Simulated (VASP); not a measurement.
# HfAu2 (I4/mmm) in VASP: further runs, part 2 of 2

VASP 6.6.1.

## (3) Single point, PBEsol (strain along c alone, the other axes held: -4.0 %, then relaxed in part)

The input, INCAR:

```
SYSTEM = HfAu2
PREC = Accurate ; ENCUT = 520
EDIFF = 1E-6 ; ISMEAR = 0
SIGMA = 0.1 ; LREAL = .False.
LASPH = .True. ; NELM = 80
ALGO = Fast ; ISIF = 2
LWAVE = .False. ; LCHARG = .True.
GGA = PS ; LELF = .True.
LVHAR = .True. ; NBANDS = 41
```

The input, KPOINTS:

```
regular mesh
0
Gamma
  10 10 4
  0 0 0
```

The input, POSCAR:

```
HfAu2
1.0
    3.5250057755      0.0000000000      0.0000000000
    0.0000000000      3.5250057755      0.0000000000
    0.0000000000      0.0000000000      8.3238030507
Hf Au
2 4
Direct
    0.0000000000      0.0000000000      0.0000000000
    0.5000000000      0.5000000000      0.5000000000
    0.5000000000      0.5000000000      0.1677362124
    0.0000000000      0.0000000000      0.3322637876
    0.0000000000      0.0000000000      0.6677362124
    0.5000000000      0.5000000000      0.8322637876
```

Potentials or basis: VASP PAW PBE potentials, release 64 (Hf_pv, Au).

Command:

```console
cat potpaw_PBE.64/Hf_pv/POTCAR potpaw_PBE.64/Au/POTCAR > POTCAR
mpirun -np 1 vasp_std > vasp.out
```

OUTCAR:

```text
SYSTEM = HfAu2
   PREC = Accurate
   ENCUT = 520
   EDIFF = 1E-6
   ISMEAR = 0
   LREAL = .False.
   LASPH = .True.
   NELM = 80
   ISIF = 2
   GGA = PS

 ion  position               nearest neighbor table
   1  0.000  0.000  0.000-   4 2.77   5 2.77   3 2.86   6 2.86   3 2.86   6 2.86   3 2.86   6 2.86
                             3 2.86   6 2.86
   2  0.500  0.500  0.500-   3 2.77   6 2.77   5 2.86   4 2.86   4 2.86   5 2.86   4 2.86   5 2.86
                             4 2.86   5 2.86
   3  0.500  0.500  0.168-   2 2.77   6 2.79   4 2.84   4 2.84   4 2.84   4 2.84   1 2.86   1 2.86
                             1 2.86   1 2.86
   4  0.000  0.000  0.332-   1 2.77   5 2.79   3 2.84   3 2.84   3 2.84   3 2.84   2 2.86   2 2.86
                             2 2.86   2 2.86
   5  0.000  0.000  0.668-   1 2.77   4 2.79   6 2.84   6 2.84   6 2.84   6 2.84   2 2.86   2 2.86
                             2 2.86   2 2.86
   6  0.500  0.500  0.832-   2 2.77   3 2.79   5 2.84   5 2.84   5 2.84   5 2.84   1 2.86   1 2.86
                             1 2.86   1 2.86

  LATTYP: Found a simple tetragonal cell.
 ALAT       =     3.5250057755
 C/A-ratio  =     2.3613586986

  Lattice vectors:

[... 208 lines left out ...]
 fundamental gap:      0.0030245546
 Fermi energy:         9.5361034654

 k-point     1 :       0.0000    0.0000    0.0000
  band No.  band energies     occupation
      1     -22.1016      2.00000
      2     -22.0848      2.00000
      3     -22.0201      2.00000
      4     -22.0201      2.00000
      5     -22.0172      2.00000
      6     -22.0172      2.00000
[... 1045 lines left out ...]
     40      12.8399      0.00000
     41      13.1771      0.00000

 [... further k-points ...]

------------------------ aborting loop because EDIFF is reached ----------------------------------------

  FORCE on cell =-STRESS in cart. coord.  units (eV):
  Direction    XX          YY          ZZ          XY          YZ          ZX
  --------------------------------------------------------------------------------------
  -------------------------------------------------------------------------------------
  Total        3.2091068      3.2091068      9.2425373      0.0000000      0.0000000      0.0000000
  in kB       49.7110904     49.7110904    143.1727392      0.0000000      0.0000000      0.0000000
  external PRESSURE =      80.8649734 kB  Pullay stress =       0.0000000 kB

 VOLUME and BASIS-vectors are now :
 -----------------------------------------------------------------------------
  energy-cutoff  :      520.00
  volume of cell :      103.43
      direct lattice vectors                 reciprocal lattice vectors
     3.525005775  0.000000000  0.000000000     0.283687478  0.000000000  0.000000000
     0.000000000  3.525005775  0.000000000     0.000000000  0.283687478  0.000000000
     0.000000000  0.000000000  8.323803051     0.000000000  0.000000000  0.120137393

 POSITION                                       TOTAL-FORCE (eV/Angst)
 -----------------------------------------------------------------------------------
      0.00000      0.00000      0.00000        -0.000000     -0.000000     -0.000000
      1.76250      1.76250      4.16190         0.000000      0.000000     -0.000000
      1.76250      1.76250      1.39620         0.000000      0.000000     -0.021371
      0.00000      0.00000      2.76570        -0.000000     -0.000000      0.021371
      0.00000      0.00000      5.55810        -0.000000      0.000000     -0.021371
      1.76250      1.76250      6.92760        -0.000000     -0.000000      0.021371
 -----------------------------------------------------------------------------------
    total drift:                                0.000000      0.000000      0.000000

  FREE ENERGIE OF THE ION-ELECTRON SYSTEM (eV)
  ---------------------------------------------------
  free  energy   TOTEN  =       -40.2927915455 eV

  energy  without entropy=      -40.2783678788  energy(sigma->0) =      -40.28557971
```

OSZICAR:

```text
N       E                     dE             d eps       ncg     rms          rms(c)
DAV:   1     0.396369702946E+03    0.39637E+03   -0.33475E+04  5166   0.153E+03
DAV:   2    -0.273431413489E+02   -0.42371E+03   -0.40146E+03  5804   0.372E+02
DAV:   3    -0.437607778394E+02   -0.16418E+02   -0.16018E+02  5931   0.615E+01
DAV:   4    -0.440106805494E+02   -0.24990E+00   -0.24873E+00  5732   0.778E+00
DAV:   5    -0.440142740159E+02   -0.35935E-02   -0.35915E-02  6000   0.872E-01    0.880E+01
RMM:   6    -0.408276430052E+02    0.31866E+01   -0.99852E+00  5173   0.147E+01    0.466E+01
RMM:   7    -0.403519713663E+02    0.47567E+00   -0.21487E+00  5290   0.583E+00    0.109E+01
RMM:   8    -0.403115668528E+02    0.40405E-01   -0.46102E-01  5478   0.330E+00    0.180E+00
RMM:   9    -0.402922417776E+02    0.19325E-01   -0.96858E-02  5481   0.140E+00    0.120E+00
RMM:  10    -0.402927165196E+02   -0.47474E-03   -0.15256E-02  6372   0.447E-01    0.613E-01
RMM:  11    -0.402928224282E+02   -0.10591E-03   -0.18146E-03  6452   0.151E-01    0.381E-01
RMM:  12    -0.402928285400E+02   -0.61118E-05   -0.93298E-04  5717   0.133E-01    0.488E-01
RMM:  13    -0.402927931271E+02    0.35413E-04   -0.24320E-04  5823   0.651E-02    0.465E-02
RMM:  14    -0.402927923381E+02    0.78893E-06   -0.58146E-05  6074   0.266E-02    0.693E-02
RMM:  15    -0.402927914571E+02    0.88101E-06   -0.10170E-05  5622   0.139E-02    0.108E-02
RMM:  16    -0.402927915455E+02   -0.88353E-07   -0.25671E-06  3936   0.589E-03
   1 F= -.40292792E+02 E0= -.40285580E+02  d E =-.144237E-01
```

Run time: 2.6 min. Hardware: 1 thread of AMD EPYC 9R45 (Zen 5), shared host; peak memory 0.33 GiB.

Results:

```
Free energy            : -40.2928 eV
Pressure               : 8.1 GPa
Largest force          : 0.021 eV/Å
Band gap on the k mesh : zero (bands 32 and 33 overlap by 0.46 eV)
```

Forces on the atoms (eV/Å):
```
Hf   0.000  0.000  0.000
Hf   0.000  0.000  0.000
Au   0.000  0.000 -0.021
Au   0.000  0.000  0.021
Au   0.000  0.000 -0.021
Au   0.000  0.000  0.021
```

Levels at points of the mesh, in eV from the Fermi level:
```
           k point  band 29  band 30  band 31  band 32  band 33  band 34  band 35  band 36
(0.00, 0.00, 0.00)    -3.67    -2.51    -0.01     0.13     0.24     0.24     2.01     2.42
(0.50, 0.00, 0.00)    -3.15    -3.15    -2.14    -2.14     0.30     0.30     1.55     1.55
(0.50, 0.50, 0.00)    -2.71    -2.71    -2.00    -2.00     0.67     0.67     0.86     0.86
(0.00, 0.00, 0.50)    -3.53    -3.53     0.07     0.07     0.80     0.80     0.80     0.80
(0.50, 0.00, 0.50)    -3.35    -3.35    -0.33    -0.33    -0.31    -0.31     1.43     1.43
(0.50, 0.50, 0.50)    -2.54    -2.54    -2.54    -2.54    -0.33    -0.33     2.78     2.78
```

Caveat: the cell differs from its parent crystal (strain along c alone, the other axes held: -4.0 %, then relaxed in part); the stress differs along the axes, from 5 to 14 GPa; the PAW data sets were made with another functional, which shifts forces and pressure a little; spin-orbit coupling is left out, which moves the levels of the heavy elements.

## (4) Single point, PBEsol (biaxial strain in the a-b plane: -2.0 %)

The input, INCAR:

```
SYSTEM = HfAu2
PREC     = Accurate       ! precision mode
ENCUT    = 520            ! plane-wave cutoff, eV
EDIFF    = 1E-7           ! SCF threshold, eV
ISMEAR   = 0              ! smearing method
SIGMA    = 0.1            ! smearing width, eV
LREAL    = .FALSE.        ! projectors in reciprocal space
LASPH    = .TRUE.         ! aspherical terms in the spheres
NELM     = 80             ! most SCF steps
ALGO     = Fast           ! electronic algorithm
ISIF     = 2              ! what is computed and relaxed
LWAVE    = .FALSE.        ! write WAVECAR
LCHARG   = .FALSE.        ! write CHGCAR
GGA      = PS             ! functional
NBANDS   = 41             ! bands
```

The input, KPOINTS:

```
Automatic mesh
0
G
  10 10 4
  0 0 0
```

The input, POSCAR:

```
HfAu2
1.0
    3.4545056599      0.0000000000      0.0000000000
    0.0000000000      3.4545056599      0.0000000000
    0.0000000000      0.0000000000      8.7746757160
Hf Au
2 4
Direct
    0.0000000000      0.0000000000      0.0000000000
    0.5000000000      0.5000000000      0.5000000000
    0.5000000000      0.5000000000      0.1678875144
    0.0000000000      0.0000000000      0.3321124856
    0.0000000000      0.0000000000      0.6678875144
    0.5000000000      0.5000000000      0.8321124856
```

Command:

```console
cat potpaw_PBE.64/Hf_pv/POTCAR potpaw_PBE.64/Au/POTCAR > POTCAR
mpirun -np 1 vasp_std > vasp.out
```

It took 3.5 min on 1 thread of AMD EPYC 9R45 (Zen 5), shared host; peak memory 0.34 GiB.

Results (log left out):

| Quantity | Value |
| --- | --- |
| Free energy | -40.3934 eV |
| Pressure | 4.0 GPa |
| Largest force | 0.018 eV/Å |
| Band gap on the k mesh | zero (bands 32 and 33 overlap by 0.56 eV) |

Forces in eV/Å, atoms in the order of the input:
```
Hf   0.000  0.000  0.000
Hf   0.000  0.000  0.000
Au   0.000  0.000  0.018
Au   0.000  0.000 -0.018
Au   0.000  0.000  0.018
Au   0.000  0.000 -0.018
```

Stress tensor (GPa, compression positive):
```
5.49 0.00 0.00
0.00 5.49 0.00
0.00 0.00 1.02
```

Levels at points of the mesh, in eV from the Fermi level:
```tsv
k point	band 29	band 30	band 31	band 32	band 33	band 34	band 35	band 36
(0.00, 0.00, 0.00)	-3.69	-2.33	-0.20	0.07	0.49	0.49	1.15	2.48
(0.50, 0.00, 0.00)	-3.16	-3.16	-2.08	-2.08	0.28	0.28	1.05	1.05
(0.50, 0.50, 0.00)	-2.76	-2.76	-1.66	-1.66	0.99	0.99	1.06	1.06
(0.00, 0.00, 0.50)	-3.37	-3.37	-0.05	-0.05	1.12	1.12	1.12	1.12
(0.50, 0.00, 0.50)	-3.17	-3.17	-0.56	-0.56	-0.49	-0.49	0.96	0.96
(0.50, 0.50, 0.50)	-2.36	-2.36	-2.36	-2.36	0.16	0.16	2.75	2.75
```

Caveat: the cell differs from its parent crystal (biaxial strain in the a-b plane: -2.0 %); the cell stands under pressure; the PAW data sets were made with another functional, which shifts forces and pressure a little; spin-orbit coupling is left out, which moves the levels of the heavy elements.

## (5) The runs side by side

| cell | further INCAR settings | gap on the mesh (eV) | pressure (GPa) | largest force (eV/Å) |
| --- | --- | --- | --- | --- |
| a = 3.525, b = 3.525, c = 8.150 Å, 6 atoms, atomic positions A | ALGO = Fast; EDIFF = 1e-06; NBANDS = 41 | none | 13.9 | 0.02 |
| a = 3.525, b = 3.525, c = 8.324 Å, 6 atoms, atomic positions B | ALGO = Fast; EDIFF = 1e-06; NBANDS = 41 | none | 8.1 | 0.02 |
| a = 3.455, b = 3.455, c = 8.775 Å, 6 atoms, atomic positions C | ALGO = Fast; EDIFF = 1e-07; NBANDS = 41 | none | 4.0 | 0.02 |

Alike in all rows: task single point; level PBEsol; potentials or basis VASP PAW PBE potentials, release 64 (Hf_pv, Au); no spin polarisation; k mesh 10 × 10 × 4; cutoff (eV) 520; smearing gaussian 0.1 eV.

Caveats: the PAW data sets were made with another functional, which shifts forces and pressure a little; spin-orbit coupling is left out, which moves the levels of the heavy elements; the stress differs along the axes, from 8 to 25 GPa (at least some runs); the stress differs along the axes, from 5 to 14 GPa (at least some runs); the cell stands under pressure (at least some runs).

Absolute energies hang on the potentials; compare differences alone.

The gap in the log of VASP goes by the Fermi energy; the results here count the filled bands.